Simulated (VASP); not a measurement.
# Y2Ti2O7 (Fd-3m) in VASP: further runs

The runs below take Y2Ti2O7 through single point, with PBEsol.

All numbers are computed with VASP 6.6.1; they aren't measurements. Logs are shortened: lines on timing, memory, paths and dates and some standing lists are left out, and cuts for length are marked.

### 1 The cell of the first run

It takes space group Fd-3m (No. 227, cubic). The conventional cell has a = 9.627 Å, b = 9.627 Å, c = 9.627 Å, α = 90.00°, β = 90.00°, γ = 90.00°. Y (site symmetry -3m) has 8 O at 2.08 to 2.34 Å within 2.8 Å. Ti (site symmetry -3m) has 6 O at 1.88 Å within 2.5 Å. O (site symmetry 2mm) has 2 Ti at 1.88 Å and 2 Y at 2.34 Å and 4 O at 2.47 Å within 2.5 Å. O (site symmetry -43m) has 4 Y at 2.08 Å and 6 O at 2.80 Å within 2.9 Å.

### 2 Single point, PBEsol (10.14 Å³/atom)

File INCAR:

```
ALGO     = Normal         # electronic algorithm
EDIFF    = 1E-6           # SCF threshold, eV
ENCUT    = 520            # plane-wave cutoff, eV
GGA      = PS             # functional
ISIF     = 2              # what is computed and relaxed
ISMEAR   = 0              # smearing method
LASPH    = True           # aspherical terms in the spheres
LCHARG   = True           # write CHGCAR
LELF     = True           # ELF
LREAL    = Auto         
LVHAR    = True         
LWAVE    = False          # write WAVECAR
NBANDS   = 105            # bands
NELM     = 80             # most SCF steps
PREC     = Accurate       # precision mode
SIGMA    = 0.02           # smearing width, eV
```

File KPOINTS:

```
k-points
0
Gamma
  4 4 4
```

File POSCAR:

```
Y2Ti2O7
1.0
    0.0000000000      4.8135897740      4.8135897740
    4.8135897740      0.0000000000      4.8135897740
    4.8135897740      4.8135897740      0.0000000000
Y Ti O
4 4 14
Direct
    0.1250000000      0.1250000000      0.1250000000
    0.6250000000      0.1250000000      0.1250000000
    0.1250000000      0.1250000000      0.6250000000
    0.1250000000      0.6250000000      0.1250000000
    0.6250000000      0.6250000000      0.6250000000
    0.1250000000      0.6250000000      0.6250000000
    0.6250000000      0.6250000000      0.1250000000
    0.6250000000      0.1250000000      0.6250000000
    0.5411847594      0.9588152406      0.9588152406
    0.7088152406      0.2911847594      0.7088152406
    0.9588152406      0.5411847594      0.5411847594
    0.2911847594      0.7088152406      0.2911847594
    0.9588152406      0.5411847594      0.9588152406
    0.7088152406      0.7088152406      0.2911847594
    0.5411847594      0.9588152406      0.5411847594
    0.2911847594      0.2911847594      0.7088152406
    0.7088152406      0.2911847594      0.2911847594
    0.9588152406      0.9588152406      0.5411847594
    0.2911847594      0.7088152406      0.7088152406
    0.5411847594      0.5411847594      0.9588152406
    0.0000000000      0.0000000000      0.0000000000
    0.2500000000      0.2500000000      0.2500000000
```

Potentials or basis: VASP PAW PBE potentials, release 64 (Y_sv, Ti_sv, O).

The run is started by

```bash
> cat potpaw_PBE.64/Y_sv/POTCAR potpaw_PBE.64/Ti_sv/POTCAR potpaw_PBE.64/O/POTCAR > POTCAR
> mpirun -np 1 vasp_std > vasp.out
```

OUTCAR:

```text
EDIFF = 1E-6
   ENCUT = 520
   GGA = PS
   ISIF = 2
   ISMEAR = 0
   LASPH = True
   LREAL = Auto
   NELM = 80
   PREC = Accurate

 ion  position               nearest neighbor table
   1  0.125  0.125  0.125-  21 2.08  22 2.08  13 2.34  16 2.34  17 2.34  18 2.34   9 2.34  12 2.34
                             4 3.40   2 3.40   3 3.40   3 3.40   6 3.40   8 3.40   4 3.40   6 3.40
   2  0.625  0.125  0.125-  21 2.08  22 2.08  14 2.34  20 2.34  17 2.34  10 2.34   9 2.34  15 2.34
                             8 3.40   1 3.40   7 3.40   3 3.40   5 3.40   8 3.40   4 3.40   5 3.40
   3  0.125  0.125  0.625-  21 2.08  22 2.08  15 2.34  16 2.34  18 2.34  19 2.34  10 2.34  11 2.34
                             8 3.40   1 3.40   6 3.40   1 3.40   2 3.40   4 3.40   4 3.40   5 3.40
   4  0.125  0.625  0.125-  21 2.08  22 2.08  14 2.34  20 2.34  19 2.34  12 2.34  13 2.34  11 2.34
                             7 3.40   1 3.40   6 3.40   3 3.40   5 3.40   6 3.40   1 3.40   2 3.40
   5  0.625  0.625  0.625-  10 1.88  11 1.88  14 1.88  15 1.88  19 1.88  20 1.88   2 3.40   4 3.40
                             2 3.40   3 3.40   3 3.40   4 3.40
   6  0.125  0.625  0.625-  11 1.88  12 1.88  13 1.88  16 1.88  18 1.88  19 1.88   3 3.40   4 3.40
                             1 3.40   4 3.40   1 3.40   3 3.40
   7  0.625  0.625  0.125-   9 1.88  12 1.88  13 1.88  14 1.88  17 1.88  20 1.88   2 3.40   4 3.40
                             1 3.40   2 3.40   1 3.40   4 3.40
   8  0.625  0.125  0.625-   9 1.88  10 1.88  15 1.88  16 1.88  17 1.88  18 1.88   2 3.40   3 3.40
                             1 3.40   2 3.40   1 3.40   3 3.40
   9  0.541  0.959  0.959-   7 1.88   8 1.88   1 2.34   2 2.34
  10  0.709  0.291  0.709-   5 1.88   8 1.88   2 2.34   3 2.34
  11  0.959  0.541  0.541-   5 1.88   6 1.88   3 2.34   4 2.34
  12  0.291  0.709  0.291-   6 1.88   7 1.88   1 2.34   4 2.34
  13  0.959  0.541  0.959-   6 1.88   7 1.88   1 2.34   4 2.34
  14  0.709  0.709  0.291-   5 1.88   7 1.88   2 2.34   4 2.34
  15  0.541  0.959  0.541-   5 1.88   8 1.88   2 2.34   3 2.34
  16  0.291  0.291  0.709-   6 1.88   8 1.88   1 2.34   3 2.34
  17  0.709  0.291  0.291-   7 1.88   8 1.88   1 2.34   2 2.34
  18  0.959  0.959  0.541-   6 1.88   8 1.88   1 2.34   3 2.34
  19  0.291  0.709  0.709-   5 1.88   6 1.88   3 2.34   4 2.34
  20  0.541  0.541  0.959-   5 1.88   7 1.88   2 2.34   4 2.34
  21  0.000  0.000  0.000-   1 2.08   2 2.08   3 2.08   4 2.08
  22  0.250  0.250  0.250-   1 2.08   2 2.08   3 2.08   4 2.08

  LATTYP: Found a face centered cubic cell.
 ALAT       =     9.6271795480

  Lattice vectors:

 A1 = (   0.0000000000,   4.8135897740,   4.8135897740)
 A2 = (   4.8135897740,   0.0000000000,   4.8135897740)
 A3 = (   4.8135897740,   4.8135897740,   0.0000000000)

Analysis of symmetry for initial positions (statically):
=====================================================================
 Subroutine PRICEL returns:
 Original cell was already a primitive cell.

 Routine SETGRP: Setting up the symmetry group for a
 face centered cubic supercell.

 Subroutine GETGRP returns: Found 48 space group operations
 (whereof 24 operations were pure point group operations)
 out of a pool of 48 trial point group operations.

The static configuration has the point symmetry T_d .
 The point group associated with its full space group is O_h .

Analysis of symmetry for dynamics (positions and initial velocities):
=====================================================================
 Subroutine PRICEL returns:
 Original cell was already a primitive cell.

 Routine SETGRP: Setting up the symmetry group for a
 face centered cubic supercell.

 Subroutine GETGRP returns: Found 48 space group operations
 (whereof 24 operations were pure point group operations)
 out of a pool of 48 trial point group operations.

The dynamic configuration has the point symmetry T_d .
 The point group associated with its full space group is O_h .

 Subroutine INISYM returns: Found 48 space group operations
 (whereof 24 operations are pure point group operations),
 and found     1 'primitive' translations

----------------------------------------------------------------------------------------

                                     Primitive cell

  volume of cell :     223.0680

  direct lattice vectors                    reciprocal lattice vectors
     0.000000000  4.813589774  4.813589774    -0.103872582  0.103872582  0.103872582
     4.813589774  0.000000000  4.813589774     0.103872582 -0.103872582  0.103872582
     4.813589774  4.813589774  0.000000000     0.103872582  0.103872582 -0.103872582

  length of vectors
     6.807443942  6.807443942  6.807443942     0.179912590  0.179912590  0.179912590
[... 61 lines left out ...]
    -0.025968146  0.025968146  0.025968146     0.250000000  0.000000000  0.000000000
     0.025968146 -0.025968146  0.025968146     0.000000000  0.250000000  0.000000000
     0.025968146  0.025968146 -0.025968146     0.000000000  0.000000000  0.250000000

  Length of vectors
     0.044978148  0.044978148  0.044978148

  Shift w.r.t. Gamma in fractional coordinates (k-lattice)
     0.000000000  0.000000000  0.000000000

 Subroutine IBZKPT returns following result:
 ===========================================

 Found      8 irreducible k-points:

 Following reciprocal coordinates:
            Coordinates               Weight
  0.000000  0.000000  0.000000      1.000000
  0.250000  0.000000  0.000000      8.000000
  0.500000  0.000000  0.000000      4.000000
  0.250000  0.250000  0.000000      6.000000
  0.500000  0.250000  0.000000     24.000000
 -0.250000  0.250000  0.000000     12.000000
  0.500000  0.500000  0.000000      3.000000
 -0.250000  0.500000  0.250000      6.000000
   k-points           NKPTS =      8   k-points in BZ     NKDIM =      8   number of bands    NBANDS=    105
   number of dos      NEDOS =    301   number of ions     NIONS =     22
   total plane-waves  NPLWV = 157464
   dimension x,y,z NGX =    54 NGY =   54 NGZ =   54
   dimension x,y,z NGXF=   108 NGYF=  108 NGZF=  108
   ions per type =               4   4  14
   NGX,Y,Z   is equivalent  to a cutoff of  13.19, 13.19, 13.19 a.u.
   NGXF,Y,Z  is equivalent  to a cutoff of  26.37, 26.37, 26.37 a.u.
 SYSTEM =  unknown system
   PREC   = accura    normal or accurate (medium, high low for compatibility)
   ISTART =      0    job   : 0-new  1-cont  2-samecut
   ICHARG =      2    charge: 1-file 2-atom 10-const
   ISPIN  =      1    spin polarized calculation?
   LNONCOLLINEAR =      F non collinear calculations
   LSORBIT =      F    spin-orbit coupling
   LASPH  =      T    aspherical Exc in radial PAW
   ENCUT  =  520.0 eV  38.22 Ry    6.18 a.u.  12.66 12.66 12.66*2*pi/ulx,y,z
   NELM   =     80;   NELMIN=  2; NELMDL= -5     # of ELM steps
   EDIFF  = 0.1E-05   stopping-criterion for ELM
   LREAL  =      T    real-space projection
   EDIFFG = 0.1E-04   stopping-criterion for IOM
   NSW    =      0    number of steps for IOM
   IBRION =     -1    ionic relax: 0-MD 1-quasi-New 2-CG
   NFREE  =      0    steps in history (QN), initial steepest desc. (CG)
   ISIF   =      2    stress and relaxation
   ISYM   =      2    0-nonsym 1-usesym 2-fastsym
   POTIM  = 0.5000    time-step for ionic-motion
   TEBEG  =    0.0;   TEEND  =   0.0 temperature during run
   PSTRESS=    0.0 pullay stress
   NELECT =     176.0000    total number of electrons
   NUPDOWN=      -1.0000    fix difference up-down
   EMIN   =  10.00;   EMAX   =-10.00  energy-range for DOS
   EFERMI =   0.00;   METHOD = LEGACY
   ISMEAR =     0;   SIGMA  =   0.02  broadening in eV -4-tet -1-fermi 0-gaus
   EFERMI_NEDOS =   21; number of points for ismear=-14 and -15
   IALGO  =     38    algorithm
   IMIX   =      4    mixing-type and parameters
     AMIX     =   0.40;   BMIX     =  1.00
     AMIX_MAG =   1.60;   BMIX_MAG =  1.00
  volume/ion in A,a.u.               =      10.14        68.42
  Fermi-wavevector in a.u.,A,eV,Ry     =   1.512748  2.858680 31.135669  2.288407
  Thomas-Fermi vector in A             =   2.622631
   LORBIT       =      0    0 simple, 1 ext, 2 COOP (PROOUT), +10 PAW based schemes
   GGA     = PS    functional components
   LHFCALC =     F    Hartree Fock is set to
   AEXX    =    0.0000 exact exchange contribution
   IVDW    =     0    specifies the selected vdW correction
   LEPSILON=     F    determine dielectric tensor
   LRPA    =     F    only Hartree local field effects (RPA)
 non-spin polarized calculation
 Gauss-broadening in eV      SIGMA  =   0.02
  energy-cutoff  :      520.00
  volume of cell :      223.07
 maximum number of plane-waves:      6030
 NGX is ok and might be reduce to    54
   NGX = 25   NGY = 25   NGZ = 25

 number of electron     176.0000008 magnetization

 Free energy of the ion-electron system (eV)
  ---------------------------------------------------
  ext. energy  EPLUGINS =         0.00000000
  ---------------------------------------------------
  free energy    TOTEN  =      -205.93305664 eV

  energy without entropy =     -205.93305664  energy(sigma->0) =     -205.93305664

 E-fermi :   5.1325     XC(G=0): -12.2550

 val. band max:        5.0119608579   @ k =   0.0000   0.0000   0.0000
 cond. band min:       8.0230339779   @ k =   0.0000   0.0000   0.0000
 fundamental gap:      3.0110731200
 Fermi energy:         5.1324608353

 k-point     1 :       0.0000    0.0000    0.0000
  band No.  band energies     occupation
      1     -50.7731      2.00000
      2     -50.7545      2.00000
      3     -50.7545      2.00000
      4     -50.7545      2.00000
      5     -34.5592      2.00000
      6     -34.4195      2.00000
[... 813 lines left out ...]
     99       9.5609      0.00000
    100       9.5609      0.00000
 [bands above 100 left out]

------------------------ aborting loop because EDIFF is reached ----------------------------------------

  FORCE on cell =-STRESS in cart. coord.  units (eV):
  Direction    XX          YY          ZZ          XY          YZ          ZX
  --------------------------------------------------------------------------------------
  -------------------------------------------------------------------------------------
  Total       47.1309058     47.1309058     47.1309058     -0.0000000     -0.0000000      0.0000000
  in kB      338.5159572    338.5159572    338.5159572     -0.0000000     -0.0000000      0.0000000
  external PRESSURE =     338.5159572 kB  Pullay stress =       0.0000000 kB

 VOLUME and BASIS-vectors are now :
 -----------------------------------------------------------------------------
  energy-cutoff  :      520.00
  volume of cell :      223.07
      direct lattice vectors                 reciprocal lattice vectors
     0.000000000  4.813589774  4.813589774    -0.103872582  0.103872582  0.103872582
     4.813589774  0.000000000  4.813589774     0.103872582 -0.103872582  0.103872582
     4.813589774  4.813589774  0.000000000     0.103872582  0.103872582 -0.103872582

 POSITION                                       TOTAL-FORCE (eV/Angst)
 -----------------------------------------------------------------------------------
      1.20340      1.20340      1.20340         0.000000      0.000000      0.000000
      1.20340      3.61019      3.61019         0.000000      0.000000      0.000000
      3.61019      3.61019      1.20340         0.000000      0.000000      0.000000
      3.61019      1.20340      3.61019         0.000000      0.000000      0.000000
      6.01699      6.01699      6.01699         0.000000      0.000000      0.000000
      6.01699      3.61019      3.61019         0.000000      0.000000      0.000000
[... 14 lines left out ...]
      0.00000      0.00000      0.00000         0.000000      0.000000      0.000000
      2.40679      2.40679      2.40679         0.000000      0.000000      0.000000
 -----------------------------------------------------------------------------------
    total drift:                                0.000000      0.000000      0.000000

  FREE ENERGIE OF THE ION-ELECTRON SYSTEM (eV)
  ---------------------------------------------------
  free  energy   TOTEN  =      -205.9330566443 eV

  energy  without entropy=     -205.9330566443  energy(sigma->0) =     -205.93305664
```

Wall time 9.8 min (1 thread of Intel Xeon 6975P-C (Granite Rapids), shared host); peak memory 0.48 GiB.

Results:

| Quantity | Value |
| --- | --- |
| Free energy | -205.9331 eV |
| Pressure | 33.9 GPa |
| Largest force | 0.032 eV/Å |
| Band gap on the k mesh | 3.01 eV |

Forces on the atoms (eV/Å):
```
Y    0.000  0.000  0.000
Y    0.000  0.000  0.000
Y    0.000  0.000  0.000
Y    0.000  0.000  0.000
Ti   0.000  0.000  0.000
Ti   0.000  0.000  0.000
Ti   0.000  0.000  0.000
Ti   0.000  0.000  0.000
O    0.032  0.000  0.000
O    0.000  0.032  0.000
O   -0.032  0.000  0.000
O    0.000 -0.032  0.000
O    0.000  0.032  0.000
O    0.000  0.000  0.032
O    0.000 -0.032  0.000
O    0.000  0.000 -0.032
O   -0.032  0.000  0.000
O    0.000  0.000  0.032
O    0.032  0.000  0.000
O    0.000  0.000 -0.032
O    0.000  0.000  0.000
O    0.000  0.000  0.000
```

Levels at points of the mesh, in eV from the valence-band top:
```csv
k point,band 85,band 86,band 87,band 88,band 89,band 90,band 91,band 92
"(0.00, 0.00, 0.00)",-1.05,0.00,0.00,0.00,3.01,3.03,3.03,3.35
"(0.50, 0.00, 0.00)",-0.71,-0.71,-0.47,-0.47,3.30,3.31,3.31,3.44
"(0.50, 0.50, 0.00)",-0.63,-0.63,-0.07,-0.07,3.38,3.38,3.65,3.65
```

Caveat: the cell stands under pressure; the PAW data sets were made with another functional, which shifts forces and pressure a little. A k mesh can miss the band edges.

### 3 Single point, PBEsol (10.49 Å³/atom)

This run uses another cell than the first one, of 10.49 Å³/atom.

File INCAR:

```
SYSTEM = Y2Ti2O7
ALGO     = Normal         ! electronic algorithm
EDIFF    = 1E-7           ! SCF threshold, eV
ENCUT    = 520            ! plane-wave cutoff, eV
GGA      = PS             ! functional
ISIF     = 2              ! what is computed and relaxed
ISMEAR   = 0              ! smearing method
LASPH    = .True.         ! aspherical terms in the spheres
LCHARG   = .False.        ! write CHGCAR
LREAL    = Auto         
LWAVE    = .False.        ! write WAVECAR
NBANDS   = 105            ! bands
NELM     = 80             ! most SCF steps
PREC     = Accurate       ! precision mode
SIGMA    = 0.02           ! smearing width, eV
```

File KPOINTS:

```
k-points
0
Gamma
  4 4 4
  0 0 0
```

File POSCAR:

```
Y2Ti2O7
1.0
    0.0000000000      4.8676795797      4.8676795797
    4.8676795797      0.0000000000      4.8676795797
    4.8676795797      4.8676795797      0.0000000000
Y Ti O
4 4 14
Direct
    0.1250000000      0.1250000000      0.1250000000
    0.6250000000      0.1250000000      0.1250000000
    0.1250000000      0.1250000000      0.6250000000
    0.1250000000      0.6250000000      0.1250000000
    0.6250000000      0.6250000000      0.6250000000
    0.1250000000      0.6250000000      0.6250000000
    0.6250000000      0.6250000000      0.1250000000
    0.6250000000      0.1250000000      0.6250000000
    0.5420561690      0.9579438310      0.9579438310
    0.7079438310      0.2920561690      0.7079438310
    0.9579438310      0.5420561690      0.5420561690
    0.2920561690      0.7079438310      0.2920561690
    0.9579438310      0.5420561690      0.9579438310
    0.7079438310      0.7079438310      0.2920561690
    0.5420561690      0.9579438310      0.5420561690
    0.2920561690      0.2920561690      0.7079438310
    0.7079438310      0.2920561690      0.2920561690
    0.9579438310      0.9579438310      0.5420561690
    0.2920561690      0.7079438310      0.7079438310
    0.5420561690      0.5420561690      0.9579438310
    0.0000000000      0.0000000000      0.0000000000
    0.2500000000      0.2500000000      0.2500000000
```

Potentials or basis: VASP PAW PBE potentials, release 64 (Y_sv, Ti_sv, O).

The run is started by

```bash
> cat potpaw_PBE.64/Y_sv/POTCAR potpaw_PBE.64/Ti_sv/POTCAR potpaw_PBE.64/O/POTCAR > POTCAR
> mpirun -np 1 vasp_std > vasp.out
```

Wall time 11 min (1 thread of Intel Xeon 6975P-C (Granite Rapids), shared host); peak memory 0.48 GiB.

Results (log left out):

```yaml
Free_energy: -207.2961 eV
Pressure: 23.4 GPa
Largest_force: 0.029 eV/Å
Band_gap_on_the_k_mesh: 2.99 eV
```

Forces on the atoms (eV/Å):
```
Y    0.000  0.000  0.000
Y    0.000  0.000  0.000
Y    0.000  0.000  0.000
Y    0.000  0.000  0.000
Ti   0.000  0.000  0.000
Ti   0.000  0.000  0.000
Ti   0.000  0.000  0.000
Ti   0.000  0.000  0.000
O    0.029  0.000  0.000
O    0.000  0.029  0.000
O   -0.029  0.000  0.000
O    0.000 -0.029  0.000
O    0.000  0.029  0.000
O    0.000  0.000  0.029
O    0.000 -0.029  0.000
O    0.000  0.000 -0.029
O   -0.029  0.000  0.000
O    0.000  0.000  0.029
O    0.029  0.000  0.000
O    0.000  0.000 -0.029
O    0.000  0.000  0.000
O    0.000  0.000  0.000
```

Levels at points of the mesh, in eV from the valence-band top:
```tsv
k point	band 86	band 87	band 88	band 89	band 90	band 91
(0.00, 0.00, 0.00)	0.00	0.00	0.00	2.99	2.99	3.01
(0.50, 0.00, 0.00)	-0.65	-0.45	-0.45	3.25	3.25	3.28
(0.50, 0.50, 0.00)	-0.62	-0.05	-0.05	3.34	3.34	3.57
```

Caveat: the cell stands under pressure; the PAW data sets were made with another functional, which shifts forces and pressure a little. A k mesh can miss the band edges.

(Part 1 of 2 ends here.)
